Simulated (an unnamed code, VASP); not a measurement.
# Cross-check of TiFe between VASP and the unnamed code, part 2 of 2

Aim: how closely do two programs agree when they are given the same cell, functional and k mesh? The cell is taken from a series of VASP runs on this material, whose earlier steps may have relaxed, scaled or displaced it; both programs get it as it stands.

VASP 6.6.1 and the unnamed code.

So far: The starting structure; VASP: relaxation of cell and atoms, r2SCAN with rVV10.

### 3. The unnamed code: relaxation of cell and atoms, r2SCAN with rVV10

Level of this step: the unnamed code beside VASP: Kohn-Sham DFT, plane waves, r2SCAN with rVV10 (unnamed code).

The unnamed code runs on its default PAW (the set named soft_2) files.

The same cell, functional, mesh and smearing now go to the unnamed code, which takes its cutoff from its data sets.

Contents of input.yaml:

```yaml
crystal:
  lattice:
    - [2.932761427, 0.0, 0.0]
    - [0.0, 2.932761427, 0.0]
    - [0.0, 0.0, 2.932761427]
  atoms:
    - { symbol: Fe, position: [0.0, 0.0, 0.0], spin: 3.0 }
    - { symbol: Ti, position: [0.5, 0.5, 0.5], spin: 1.0 }
hamiltonian:
  xc: r2scan
  pseudopotentials: { kind: paw }
  dispersion: rvv10
magnetization:
  spin_polarized: true
kpoints:
  mp_grid: { grid: [10, 10, 10] }
scf:
  occupations: { method: methfessel_paxton, width: 0.1 }
relax:
  f_tol: 0.01
  max_steps: 60
  cell: { stress_tol: 0.05 }
output:
  forces: true
  stress: true
```

On the command line:

```sh
> dft run input.yaml --threads 4 --pin off --max-ram 9216MiB --backend cpu --events-out ev --progress --plain --runs-dir out
```

Numbers of over 12 decimals in the logs are rounded to 6 here.

The program printed:

```text
Engine: dft, aarch64-unknown-linux-gnu
Pseudopotentials: kind: paw
Pseudopotential: Fe, paw, valence charge 16, recommended cutoff 500 eV (meta_gga), Fe.paw
Pseudopotential: Ti, paw, valence charge 12, recommended cutoff 500 eV (meta_gga), Ti.paw
Functional definition: r2SCAN+rVV10
  parameter k0 = 0.174
  parameter k1 = 0.065
  parameter a1 = 4.9479
  exchange = r2scan_x(k0 = k0, k1 = k1, a1 = a1)
  correlation = r2scan_c + rvv10(11.95, 0.0093)
Crystal: 2 atoms, lattice volume = 25.225 Å³
Basis set: ecut = 500 eV, 619 PW (Γ), exchange–correlation on 96×96×96 points (64 copies of the dense FFT grid, shifted against one another)
Bands: 20, of which v1, the nominal top of the filled ones, is band 14 counted from 1 (13 counted from 0)
Symmetry: 48 space group operations
Space group: Pm-3m (ITA 221), of the structure as read, at distance tolerance 2.9e-5 Å
Magnetic group: BNS 221.92 (UNI 1594), of the structure as read, at distance tolerance 2.9e-5 Å
k-points: 56 of 1000
Non-local potential: Fe, projectors of the file, l = 0: 3, l = 1: 2, l = 2: 3, l = 3: 1
Non-local potential: Ti, projectors of the file, l = 0: 3, l = 1: 2, l = 2: 3, l = 3: 1
PAW form: soft (Blöchl's): semilocal exchange-correlation on the pseudo side does not see the compensation charge
rVV10 density: all electrons in the spheres
PAW frozen core: Fe, regenerated for the run's functional (the file was generated under x = pbe(κ = 0.804, μ = 0.219515), c = pbe(β = 0.066725))
PAW frozen core: Ti, regenerated for the run's functional (the file was generated under x = pbe(κ = 0.804, μ = 0.219515), c = pbe(β = 0.066725))
PAW one-centre angular grid: Fe, 590 points (default); XC on 160 Gauss nodes
PAW one-centre angular grid: Ti, 590 points (default); XC on 160 Gauss nodes
Initial density: superposition of atomic densities (chi_scale 0.1, normalization cell)
Starting moments: Σ|m| = 4 μB on 2 of 2 sites
Initial wavefunctions: pseudopotential atomic-orbital guess
Functional: x = r2scan, c = r2scan + rvv10(b = 11.95, C = 0.0093); τ floored in thin density (d = 2e-4 eV/Å³)
SCF iter   1: F=—  HF=-6987.710783 eV  |F-HF|=—  |Δ(HF+E_count)|=         —  Δρ=8.91e-2 (↑8.91e-2 ↓4.07e-2)  dr2=1.98e0  dr2_τ=3.63e-2  dr2_m=5.45e-1  M=2.461 μB ∫|m|=2.649 μB  β_m=0.78  ethr=3.10e-3  ⟨swp⟩=3.8  Hψ=8444  notcnv=0
Mixer restart at iter 1: flushing history
preconditioner: auto → none  [metal: Δε(μ)=0.040 eV  Ē_g=6.460 eV  σ=0.100 eV  W_gap=0.22  n_scr=6 (ndim 8)  ℏωp=25.6 eV  f_vac=0.000  D(μ)=2.72/eV (n_scr^D=32)  sad-step TF]
SCF iter   2: F=—  HF=-6987.463609 eV  |F-HF|=—  |Δ(HF+E_count)|=   2.47e-1  Δρ=4.25e-2 (↑4.25e-2 ↓2.15e-2)  dr2=7.44e-1  dr2_τ=7.44e-3  dr2_m=1.08e-1  M=2.029 μB ∫|m|=2.675 μB  β_m=1.00  ethr=3.10e-3  ⟨swp⟩=2.8  Hψ=4423  notcnv=0  defer=78  κ⁻¹=1.0e0(r=1)
SCF iter   3: F=—  HF=-6987.846993 eV  |F-HF|=—  |Δ(HF+E_count)|=   3.83e-1  Δρ=1.35e-2 (↑1.35e-2 ↓1.01e-2)  dr2=6.29e-2  dr2_τ=2.26e-3  dr2_m=8.72e-3  M=1.649 μB ∫|m|=2.893 μB  β_m=1.00  ethr=2.66e-3  ⟨swp⟩=2.3  Hψ=3693  notcnv=0  defer=80  κ⁻¹=4.2e-1(r=2)
SCF iter   4: F=—  HF=-6988.959557 eV  |F-HF|=—  |Δ(HF+E_count)|=         —  Δρ=6.01e-2 (↑6.01e-2 ↓4.55e-2)  dr2=1.09e-1  dr2_τ=1.28e-2  dr2_m=5.75e-1  M=0.527 μB ∫|m|=2.865 μB  β_m=1.00  ethr=2.25e-4  ⟨swp⟩=2.3  Hψ=4024  notcnv=0  defer=90
Mixer restart at iter 4: flushing history
SCF iter   5: F=—  HF=-6989.171832 eV  |F-HF|=—  |Δ(HF+E_count)|=   2.12e-1  Δρ=5.48e-2 (↑4.67e-2 ↓5.48e-2)  dr2=2.17e0  dr2_τ=6.54e-3  dr2_m=8.93e-3  M=0.506 μB ∫|m|=2.771 μB  β_m=1.00  ethr=1.79e-4  ⟨swp⟩=2.9  Hψ=4964  notcnv=0  defer=91
SCF iter   6: F=—  HF=-6989.151440 eV  |F-HF|=—  |Δ(HF+E_count)|=   2.04e-2  Δρ=3.80e-2 (↑3.80e-2 ↓1.22e-2)  dr2=4.65e-1  dr2_τ=5.28e-3  dr2_m=5.56e-2  M=0.374 μB ∫|m|=2.635 μB  β_m=1.00  ethr=1.79e-4  ⟨swp⟩=3.1  Hψ=5794  notcnv=0  defer=122  κ⁻¹=1.0e0(r=1)
SCF iter   7: F=—  HF=-6989.056925 eV  |F-HF|=—  |Δ(HF+E_count)|=   9.45e-2  Δρ=5.96e-3 (↑3.25e-3 ↓5.96e-3)  dr2=9.06e-3  dr2_τ=1.81e-4  dr2_m=3.23e-3  M=0.401 μB ∫|m|=2.619 μB  β_m=1.00  ethr=1.79e-4  ⟨swp⟩=2.1  Hψ=4984  notcnv=0  defer=120  κ⁻¹=4.1e-3(r=2)
SCF iter   8: F=—  HF=-6989.338723 eV  |F-HF|=—  |Δ(HF+E_count)|=         —  Δρ=6.39e-2 (↑6.39e-2 ↓5.42e-2)  dr2=2.39e-2  dr2_τ=1.27e-2  dr2_m=7.90e-1  M=0.021 μB ∫|m|=1.629 μB  β_m=1.00  ethr=3.24e-5  ⟨swp⟩=1.6  Hψ=2809  notcnv=0  defer=117
Mixer restart at iter 8: flushing history
SCF iter   9: F=—  HF=-6989.172987 eV  |F-HF|=—  |Δ(HF+E_count)|=   1.66e-1  Δρ=2.57e-2 (↑1.92e-2 ↓2.57e-2)  dr2=4.18e-1  dr2_τ=1.17e-3  dr2_m=3.11e-3  M=0.058 μB ∫|m|=1.545 μB  β_m=0.30  ethr=1.79e-4  ⟨swp⟩=2.5  Hψ=4499  notcnv=0  defer=117
SCF iter  10: F=—  HF=-6989.154902 eV  |F-HF|=—  |Δ(HF+E_count)|=   1.81e-2  Δρ=2.02e-2 (↑2.02e-2 ↓3.69e-3)  dr2=1.11e-1  dr2_τ=1.16e-3  dr2_m=1.82e-2  M=0.020 μB ∫|m|=1.451 μB  β_m=1.00  ethr=1.79e-4  ⟨swp⟩=2.6  Hψ=5296  notcnv=0  defer=119  κ⁻¹=1.0e0(r=1)
SCF iter  11: F=—  HF=-6989.139338 eV  |F-HF|=—  |Δ(HF+E_count)|=   1.56e-2  Δρ=5.59e-3 (↑5.38e-3 ↓5.59e-3)  dr2=2.38e-4  dr2_τ=1.55e-4  dr2_m=6.90e-3  M=0.029 μB ∫|m|=1.376 μB  β_m=0.94  ethr=1.79e-4  ⟨swp⟩=2.0  Hψ=4022  notcnv=0  defer=119  κ⁻¹=2.2e-3(r=2)
[...]
SCF iter  62: F=-6989.161623 eV  HF=-6989.161623 eV  |F-HF|=5.10e-8  |Δ(HF+E_count)|=   5.25e-7  S|Δr|=    0.00e0  Δρ=3.04e-6 (↑3.04e-6 ↓2.82e-6)  dr2=4.38e-10  dr2_τ=9.22e-11  dr2_m=1.71e-9  M=0.000 μB ∫|m|=0.002 μB  β_m=1.20  ethr=2.10e-11  ⟨swp⟩=4.3  Hψ=6773  notcnv=0  κ⁻¹=2.9e-5(r=8)
iter 63 did not close the SCF: its close was put off for a magnetic moment that had not settled (scf_convergence_deferred on its scf_iter line)
SCF iter  63: F=-6989.161623 eV  HF=-6989.161623 eV  |F-HF|=3.59e-8  |Δ(HF+E_count)|=   5.05e-8  S|Δr|=    0.00e0  Δρ=1.61e-6 (↑1.58e-6 ↓1.61e-6)  dr2=1.52e-10  dr2_τ=1.90e-11  dr2_m=4.74e-10  M=0.000 μB ∫|m|=0.001 μB  β_m=1.20  ethr=1.56e-12  ⟨swp⟩=1.0  Hψ=6982  notcnv=0  κ⁻¹=8.8e-6(r=8)
iter 64 did not close the SCF: its close was put off for a magnetic moment that had not settled (scf_convergence_deferred on its scf_iter line)
SCF iter  64: F=-6989.161623 eV  HF=-6989.161623 eV  |F-HF|=1.12e-8  |Δ(HF+E_count)|=   4.90e-8  S|Δr|=    0.00e0  Δρ=6.84e-7 (↑6.84e-7 ↓5.86e-7)  dr2=2.50e-11  dr2_τ=3.64e-12  dr2_m=7.17e-11  M=0.000 μB ∫|m|=0.001 μB  β_m=1.20  ethr=1.00e-12  ⟨swp⟩=1.0  Hψ=6981  notcnv=0  κ⁻¹=3.5e-6(r=8)
iter 65 did not close the SCF: its close was put off for a magnetic moment that had not settled (scf_convergence_deferred on its scf_iter line)
SCF iter  65: F=-6989.161623 eV  HF=-6989.161623 eV  |F-HF|=1.50e-9  |Δ(HF+E_count)|=   1.47e-8  S|Δr|=    0.00e0  Δρ=5.42e-7 (↑5.42e-7 ↓4.49e-7)  dr2=3.04e-12  dr2_τ=1.19e-12  dr2_m=5.58e-11  M=0.000 μB ∫|m|=0.000 μB  β_m=1.20  ethr=1.00e-12  ⟨swp⟩=1.0  Hψ=6524  notcnv=0  κ⁻¹=2.0e-6(r=8)
SCF iter  66: F=-6989.161623 eV  HF=-6989.161623 eV  |F-HF|=5.53e-10  |Δ(HF+E_count)|=   3.08e-9  S|Δr|=    0.00e0  Δρ=2.66e-7 (↑2.66e-7 ↓1.84e-7)  dr2=2.05e-12  dr2_τ=1.94e-13  dr2_m=1.01e-11  M=0.000 μB ∫|m|=0.000 μB  ethr=1.00e-12  ⟨swp⟩=1.0  Hψ=6538  notcnv=0
WARN: the starting moments were not kept: the SCF closed with an absolute magnetisation of 2.1e-4 μB, where they sum to 4 μB in size (2 sites). That is at most 0.1 of that sum. Measured as dr2_m measures the in/out step, that magnetisation stands 2.1e-8 eV from none, at or under the dr2_threshold of 1.0e-7 eV: it is no larger than a step whose dr2_m would equal this threshold. The system may hold no moment; this SCF  [...]
SCF 1 converged in 66 iterations: F = -6989.161623 eV  dr2 = 2.05e-12
  greatest PAW one-centre occupation: 1.001 electrons in one spin orbital (limit 2), on the Fe atom at site 0 (counted from 0), in its partial waves of l = 1
relax step   1: F+E_penalty+E_count = -6989.16162293 eV  Δ(F+E_penalty+E_count) = +0.000e0 eV  max|allowed force component| = 2.110e-29 eV/Å  Δτ_max = 0.0000 Å  P = -0.511 GPa  Ω = 25.225 Å³  (66 SCF iters, dr2 threshold 1.00e-7 eV, accepted)
[...]
relax step   2: F+E_penalty+E_count = -6989.16176031 eV  Δ(F+E_penalty+E_count) = -1.374e-4 eV  max|allowed force component| = 4.832e-30 eV/Å  Δτ_max = 0.0000 Å  P = -0.025 GPa  Ω = 25.166 Å³  energy of the carried Pulay correction = +3.821e-5 eV  (9 SCF iters, dr2 threshold 2.00e-7 eV, accepted)
[...]
relax step   3: F+E_penalty+E_count = -6989.16172531 eV  Δ(F+E_penalty+E_count) = +3.501e-5 eV  max|allowed force component| = 6.081e-30 eV/Å  Δτ_max = 0.0000 Å  P = -0.026 GPa  Ω = 25.166 Å³  stress off target by 2.62e-2 GPa  SCF on the basis re-selected at this cell (its energy is not comparable with the rows above)  (10 SCF iters)
basis re-selected at this cell: Δ(F+E_penalty+E_count) = +3.501e-5 eV, ΔP = -0.001 GPa vs the last step (what re-selecting the basis moved, of the pressure what is left beyond the Pulay correction that the steps carried, after the strain that the cell walked since its last selection, with what the two solves' SCF thresholds leave and, on support functions, any second-order correction that the steps lacked; it is no m [...]
SCF converged after 10 iterations
Stability not checked: this state was not tested for a lower state beside it, because cold or Methfessel-Paxton smearing, or corrected tetrahedra, fill the levels in a way that the test cannot read (fill_not_monotonic; see scf.lower_state_search)
Magnetization: 0.0000 μB (14.0000 up, 14.0000 down)
Absolute magnetization: 0.0000 μB (∫|ρ↑−ρ↓|, with the PAW one-centre terms)
Spin contamination: 0.0000 ħ² per cell (⟨S²⟩ above its minimum at these occupations)
Per-site moments (μB) at R_I (Å): [(-1.5638529741202617e-5, 1.046867), (1.2337191959139618e-5, 1.046867)]
Free energy (F): -6989.161725 eV
Harris-Foulkes:  -6989.161725 eV  (|F-HF|=5.46e-12)
Internal energy: -6989.160720 eV  (E = F + TS)
E sigma→0 (E₀):  -6989.161474 eV
Entropy (-TS):   -0.001006 eV (-0.503 meV/atom)
Fermi energy:    17.923300 eV
--- Per-component energies (eV) ---
  E_band       = -363.976361
  E_kinetic    = 631.136519
  E_local      = -2876.683065  (includes V_loc(G=0)·N_el)
  E_nonlocal   = 221.547864
  E_hartree    = 1220.121500
  E_xc         = -207.514717
  E_vxc        = -304.881712  (∫ρ·V_xc dr)
  E_paw        = -2432.278488  (= ΣΔE_a)
  E_vpaw       = -496.932943  (= ΣTr[D̂ρ^β])
  E_aug_tail   = 0.000180  (compensation charges beyond the density's cutoff)
  E_vtau       = 21.593909  (kinetic-family band-sum trace: ∫τ·v_τ [+ j·A + Jᵃ·Aᵃ] dr)
  E_ewald      = -3544.947580
  E_core_change = -0.542932  (= ΣΔE_core)
  E_smearing   = -0.001006  (= −TS)
  E_closure    = -0.000000  (closes the sum)
  Σ components = -6989.161725   (vs F -6989.161725, Δ=0.00e0)
--- Forces (eV/Å), atoms counted from 1 ---
  atom   1  Fe    -0.00000000    -0.00000000    -0.00000000
  atom   2  Ti     0.00000000     0.00000000     0.00000000
  max |Σ_I F_I| component: 1.10e-29 eV/Å
--- Stress (GPa, compression-positive) ---
       -0.026175       0.000000      -0.000000
        0.000000      -0.026175       0.000000
       -0.000000       0.000000      -0.026175
  P = ⅓ Tr σ = -0.0262 GPa (-0.262 kbar)
--- Relaxed structure (2 steps of the walk, 2 accepted, 1 SCFs on fresh bases) ---
  F+E_penalty+E_count = -6989.16172531 eV   max|allowed force component| = 6.081e-30 eV/Å   (the final SCF, on the basis selected at the relaxed cell)
  cell:  # Å, volume = 25.1658 Å³
    - [2.930467, 0, 0]
    - [0.0, 2.930467, 0.0]
    - [0, 0.0, 2.930467]
  atoms:
    - { symbol: Fe, position: [0, 0, 0] }
    - { symbol: Ti, position: [0.5, 0.5, 0.5] }
```

The job ended after 36 s (4 threads of Arm Neoverse N1, shared host; peak memory 0.46 GiB).

### 4. Differences

Known differences besides the potentials themselves: VASP keeps PBE cores, the unnamed code makes them for the functional; both relaxations stop at a tolerance, which leaves soft axes loose, and VASP keeps its plane-wave basis; the data sets hold 28 valence electrons in the unnamed code (default PAW (the set named soft_2) files) and 20 in VASP; the cutoff is 500 eV in the unnamed code and 450 eV in VASP; the unnamed code adds a Pulay correction to the stress that steers its cell, VASP none. Total energies have different zeros and are not compared.

The two programs side by side:

```tsv
quantity	unnamed code	VASP	difference
volume (Å³)	25.17	25.22	-0.23 %
edge a after relaxation, in the typed setting (Å)	2.930	2.933	-0.08 %
```

The walks stopped with -0.03 GPa left in the unnamed code and -0.08 GPa in VASP; each walk ends within a tolerance, so the volume difference is uncertain by about these residues over the bulk modulus, most in soft cells.

### 5. What came out

```
difference in volume (relaxation of cell and atoms, r2SCAN with rVV10) : -0.23 %
```

The difference in volume is -0.23 % (relaxation of cell and atoms, r2SCAN with rVV10), within the 1.2 % picked in this series as the mark of a large difference, as far as the stopping tolerances let one tell. Such differences can come from data sets, numerical settings and the points named under the comparisons, not from the functional's error against experiment.

[Lines on the potential files, build, host, timing and source positions are cut from VASP's logs without a mark.]

[Logs are printed without paths, hosts, clocks, repeated set-up lines and the standing remarks that a program may print on its own settings, such as how far it seeks lower states.]

[Hosts, paths, dates, database ids (printed as entryN), source tags and the programs' standing remarks are cut or masked in the printed files.]
